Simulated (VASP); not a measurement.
# ZnS in VASP: notebook, part 2 of 2

VASP 6.6.1. The steps go on from the part before.

### 3 Single point, r2SCAN

The input, POSCAR:

```
ZnS
1.0
    3.8110000000      0.0000000000      0.0000000000
   -3.8110000000      6.6008460000      0.0000000000
    0.0000000000      0.0000000000      6.2340000000
Zn S
4 4
Direct
    0.3390314420      0.3385685714     -0.0068224254
    0.6565832832      0.1612085784      0.5041929740
    0.3426617364      0.8396919122      0.0092263394
    0.6853906580      0.6702187871      0.4969959897
    0.3118256423      0.3351874896      0.3849964710
    0.6854700951      0.1690607537      0.8933384665
    0.3422503270      0.8250430324      0.3803030157
    0.6546101917      0.6564787302      0.8893923645
```

The input, INCAR.step1:

```
SYSTEM = ZnS
PREC     = Accurate       ! precision mode
ENCUT    = 440            ! plane-wave cutoff, eV
ISMEAR   = 0              ! smearing method
SIGMA    = 0.01           ! smearing width, eV
LREAL    = .False.        ! projectors in reciprocal space
LASPH    = .True.         ! aspherical terms in the spheres
NELM     = 120            ! most SCF steps
NBANDS   = 46             ! bands
GGA      = PE             ! functional
ALGO     = Normal         ! electronic algorithm
EDIFF    = 1E-5           ! SCF threshold, eV
LWAVE    = .True.         ! write WAVECAR
LCHARG   = .False.        ! write CHGCAR
GGA_COMPAT= .False.
```

The input, INCAR.step2:

```
SYSTEM = ZnS
PREC     = Accurate       ! precision mode
ENCUT    = 440            ! plane-wave cutoff, eV
EDIFF    = 1E-6           ! SCF threshold, eV
ISMEAR   = 0              ! smearing method
SIGMA    = 0.01           ! smearing width, eV
LREAL    = .False.        ! projectors in reciprocal space
LASPH    = .True.         ! aspherical terms in the spheres
NELM     = 120            ! most SCF steps
ALGO     = Normal         ! electronic algorithm
ISIF     = 2              ! what is computed and relaxed
LWAVE    = .False.        ! write WAVECAR
LCHARG   = .True.         ! write CHGCAR
METAGGA  = R2SCAN         ! meta-GGA
LMIXTAU  = .True.       
LELF     = .True.         ! ELF
LVHAR    = .True.       
NBANDS   = 46             ! bands
ISTART   = 1            
GGA_COMPAT= .False.
```

The input, KPOINTS:

```
Automatic mesh
0
Gamma
  3 3 1
  0 0 0
```

Potentials or basis: VASP PAW PBE potentials, release 64 (Zn, S).

Run with:

```sh
cat potpaw_PBE.64/Zn/POTCAR potpaw_PBE.64/S/POTCAR > POTCAR
cp INCAR.step1 INCAR
mpirun -np 1 vasp_std > vasp.out
cp INCAR.step2 INCAR
mpirun -np 1 vasp_std > vasp.out
```

OUTCAR:

```text
SYSTEM = ZnS
   PREC = Accurate
   ENCUT = 440
   EDIFF = 1E-6
   ISMEAR = 0
   LREAL = .False.
   LASPH = .True.
   NELM = 120
   ISIF = 2
   METAGGA = R2SCAN
   ISTART = 1

 ion  position               nearest neighbor table
   1  0.339  0.339  0.993-   8 2.20   6 2.25   6 2.35   5 2.44
   2  0.657  0.161  0.504-   5 2.29   7 2.35   5 2.40   6 2.43
   3  0.343  0.840  0.009-   6 2.29   7 2.32   8 2.36   8 2.39
   4  0.685  0.670  0.497-   7 2.27   7 2.29   5 2.32   8 2.45
   5  0.312  0.335  0.385-   2 2.29   4 2.32   2 2.40   1 2.44
   6  0.685  0.169  0.893-   1 2.25   3 2.29   1 2.35   2 2.43
   7  0.342  0.825  0.380-   4 2.27   4 2.29   3 2.32   2 2.35
   8  0.655  0.656  0.889-   1 2.20   3 2.36   3 2.39   4 2.45
[... 438 lines left out ...]
  in kB       30.3995357     33.6441657    -66.6440544      8.1153612     -8.2117024      0.1075329
  external PRESSURE =      -0.8667843 kB  Pullay stress =       0.0000000 kB

 VOLUME and BASIS-vectors are now :
 -----------------------------------------------------------------------------
  energy-cutoff  :      440.00
  volume of cell :      156.82
      direct lattice vectors                 reciprocal lattice vectors
     3.811000000  0.000000000  0.000000000     0.262398321  0.151495733  0.000000000
    -3.811000000  6.600846000  0.000000000     0.000000000  0.151495733  0.000000000
     0.000000000  0.000000000  6.234000000     0.000000000  0.000000000  0.160410651

 POSITION                                       TOTAL-FORCE (eV/Angst)
 -----------------------------------------------------------------------------------
      0.00176      2.23484      6.19147         0.423446     -0.549760      0.631868
      1.88787      1.06411      3.14314        -0.355312      0.117284      0.069003
     -1.89418      5.54268      0.05752        -0.092368     -0.419776     -0.363417
      0.05782      4.42401      3.09827         0.034881     -0.457168      0.435184
     -0.08903      2.21252      2.40007         0.738626     -0.284828     -0.066557
      1.96804      1.11594      5.56907        -0.712563     -0.396508     -0.527402
     -1.83992      5.44598      2.37081        -0.302706      0.593677      0.330923
     -0.00712      4.33332      5.54447         0.265996      1.397079     -0.509602
 -----------------------------------------------------------------------------------
    total drift:                               -0.040743     -0.011323     -0.002438

  FREE ENERGIE OF THE ION-ELECTRON SYSTEM (eV)
  ---------------------------------------------------
  free  energy   TOTEN  =       -75.5118222879 eV

  energy  without entropy=      -75.5118222879  energy(sigma->0) =      -75.51182229
```

OSZICAR.step1:

```text
N       E                     dE             d eps       ncg     rms          rms(c)
DAV:   1     0.554994660100E+03    0.55499E+03   -0.30199E+04   460   0.169E+03
DAV:   2     0.440086484843E+02   -0.51099E+03   -0.49166E+03   460   0.402E+02
DAV:   3    -0.263605643247E+02   -0.70369E+02   -0.69558E+02   522   0.143E+02
DAV:   4    -0.291320516101E+02   -0.27715E+01   -0.27634E+01   552   0.291E+01
DAV:   5    -0.291771467811E+02   -0.45095E-01   -0.45077E-01   544   0.377E+00    0.142E+01
DAV:   6    -0.273780757000E+02    0.17991E+01   -0.36467E+00   706   0.434E+01    0.109E+01
DAV:   7    -0.274756017027E+02   -0.97526E-01   -0.45565E+00   508   0.834E+00    0.485E+00
DAV:   8    -0.274232436485E+02    0.52358E-01   -0.30084E-01   582   0.609E+00    0.175E+00
DAV:   9    -0.274249146368E+02   -0.16710E-02   -0.56823E-02   592   0.385E+00    0.446E-01
DAV:  10    -0.274254109884E+02   -0.49635E-03   -0.63892E-03   540   0.138E+00    0.279E-01
DAV:  11    -0.274257331777E+02   -0.32219E-03   -0.91050E-04   520   0.285E-01    0.164E-01
DAV:  12    -0.274260641733E+02   -0.33100E-03   -0.53719E-04   484   0.226E-01    0.806E-02
DAV:  13    -0.274260557609E+02    0.84124E-05   -0.82667E-05   560   0.185E-01
   1 F= -.27426056E+02 E0= -.27426056E+02  d E =-.587929E-47
```

Run time: 67 s. Hardware: 1 thread of Intel Xeon 6975P-C (Granite Rapids), shared host; peak memory 0.27 GiB.

Results:

```
Free energy            : -75.5118 eV
Pressure               : -0.1 GPa
Largest force          : 1.511 eV/Å
Band gap on the k mesh : 2.77 eV
```

Forces on the atoms (eV/Å):
```
Zn   0.423 -0.550  0.632
Zn  -0.355  0.117  0.069
Zn  -0.092 -0.420 -0.363
Zn   0.035 -0.457  0.435
S    0.739 -0.285 -0.067
S   -0.713 -0.397 -0.527
S   -0.303  0.594  0.331
S    0.266  1.397 -0.510
```

Levels at points of the mesh, in eV from the valence-band top:
| k point | band 32 | band 33 | band 34 | band 35 | band 36 | band 37 | band 38 | band 39 | band 40 | band 41 |
| --- | --- | --- | --- | --- | --- | --- | --- | --- | --- | --- |
| (0.00, 0.00, 0.00) | -0.95 | -0.76 | -0.08 | -0.03 | 0.00 | 2.77 | 3.46 | 4.02 | 4.76 | 5.49 |

Caveat: the k points lie up to 1.01 Å⁻¹ apart, too coarse for converged energies, forces and pressures; the PAW data sets were made with another functional, which shifts forces and pressure a little. r2SCAN opens gaps a little over a GGA but as a rule still falls short of measured ones.

### 4 Molecular dynamics, r2SCAN

The input, POSCAR:

```
ZnS
1.0
    3.8110000000      0.0000000000      0.0000000000
   -3.8110000000      6.6008460000      0.0000000000
    0.0000000000      0.0000000000      6.2340000000
Zn S
4 4
Direct
    0.3333333333      0.3333333333      0.0000000000
    0.6666666667      0.1666666667      0.5000000000
    0.3333333333      0.8333333333      0.0000000000
    0.6666666667      0.6666666667      0.5000000000
    0.3333333333      0.3333333333      0.3850000000
    0.6666666667      0.1666666667      0.8850000000
    0.3333333333      0.8333333333      0.3850000000
    0.6666666667      0.6666666667      0.8850000000
```

The input, INCAR.step1:

```
PREC     = Normal         # precision mode
ENCUT    = 390            # plane-wave cutoff, eV
ISMEAR   = 0              # smearing method
SIGMA    = 0.01           # smearing width, eV
LREAL    = F              # projectors in reciprocal space
LASPH    = T              # aspherical terms in the spheres
NELM     = 120            # most SCF steps
NBANDS   = 46             # bands
ISYM     = 0            
GGA      = PE             # functional
ALGO     = Normal         # electronic algorithm
EDIFF    = 1E-5           # SCF threshold, eV
LWAVE    = T              # write WAVECAR
LCHARG   = F              # write CHGCAR
GGA_COMPAT= F            
NELMIN   = 4            
MAXMIX   = 40
```

The input, INCAR.step2:

```
PREC     = Normal         # precision mode
ENCUT    = 390            # plane-wave cutoff, eV
EDIFF    = 1E-5           # SCF threshold, eV
ISMEAR   = 0              # smearing method
SIGMA    = 0.01           # smearing width, eV
LREAL    = F              # projectors in reciprocal space
LASPH    = T              # aspherical terms in the spheres
NELM     = 120            # most SCF steps
ALGO     = Normal         # electronic algorithm
ISIF     = 2              # what is computed and relaxed
LWAVE    = F              # write WAVECAR
LCHARG   = F              # write CHGCAR
METAGGA  = R2SCAN         # meta-GGA
LMIXTAU  = T            
NBANDS   = 46             # bands
IBRION   = 0              # ionic algorithm
NSW      = 12             # ionic steps
POTIM    = 2.0            # step
TEBEG    = 500.0        
TEEND    = 500.0        
ISYM     = 0            
NELMIN   = 4            
RANDOM_SEED= 236 0 0      
MDALGO   = 3            
LANGEVIN_GAMMA= 10 10        
ISTART   = 1            
GGA_COMPAT= F            
MAXMIX   = 40
```

The input, KPOINTS:

```
Automatic mesh
0
Gamma
  3 3 1
```

Run with:

```sh
cat potpaw_PBE.64/Zn/POTCAR potpaw_PBE.64/S/POTCAR > POTCAR
cp INCAR.step1 INCAR
mpirun -np 1 vasp_std > vasp.out
cp INCAR.step2 INCAR
mpirun -np 1 vasp_std > vasp.out
```

Run time: 4.3 min. Hardware: 1 thread of Intel Xeon 6975P-C (Granite Rapids), shared host; peak memory 0.21 GiB.

Step by step:
| step | potential energy change (eV) | largest force (eV/Å) | pressure (GPa) | volume (Å³) | temperature (K) |
| --- | --- | --- | --- | --- | --- |
| 1 | 0.0000 | 0.1623 | -0.69 | 156.82 | 492 |
| 2 | 0.0031 | 0.2951 | -0.66 | 156.82 | 510 |
| 3 | 0.0127 | 0.4709 | -0.66 | 156.82 | 535 |
| 4 | 0.0300 | 0.6559 | -0.63 | 156.82 | 506 |
| 5 | 0.0511 | 0.8311 | -0.54 | 156.82 | 468 |
| 6 | 0.0772 | 0.9951 | -0.45 | 156.82 | 455 |
| 7 | 0.1081 | 1.1587 | -0.39 | 156.82 | 398 |
| 8 | 0.1429 | 1.3313 | -0.33 | 156.82 | 318 |
| 9 | 0.1745 | 1.4556 | -0.25 | 156.82 | 287 |
| 10 | 0.2008 | 1.5372 | -0.21 | 156.82 | 263 |
| 11 | 0.2262 | 1.6012 | -0.30 | 156.82 | 235 |
| 12 | 0.2452 | 1.6182 | -0.16 | 156.82 | 226 |

Caveat: the k points lie up to 1.01 Å⁻¹ apart, too coarse for converged energies, forces and pressures; the PAW data sets were made with another functional, which shifts forces and pressure a little.

### 5 Summary

| task | cell | cutoff (eV) | gap on the mesh (eV) | pressure (GPa) | largest force (eV/Å) |
| --- | --- | --- | --- | --- | --- |
| single point | as given, atomic positions A | 440 | 2.80 | -0.3 | 0.88 |
| single point | as given, atomic positions B | 440 | 2.77 | -0.1 | 1.51 |
| molecular dynamics | as given, atomic positions C | 390 | - | - | - |

Alike in all rows: level r2SCAN; potentials or basis VASP PAW PBE potentials, release 64 (Zn, S); no spin polarisation; k mesh 3 × 3 × 1; smearing gaussian 0.01 eV.

Caveats: all runs use coarse meshes; the PAW data sets were made with another functional, which shifts forces and pressure a little.

Total energies depend on the potentials used, so only differences within one code and one set of settings carry meaning.
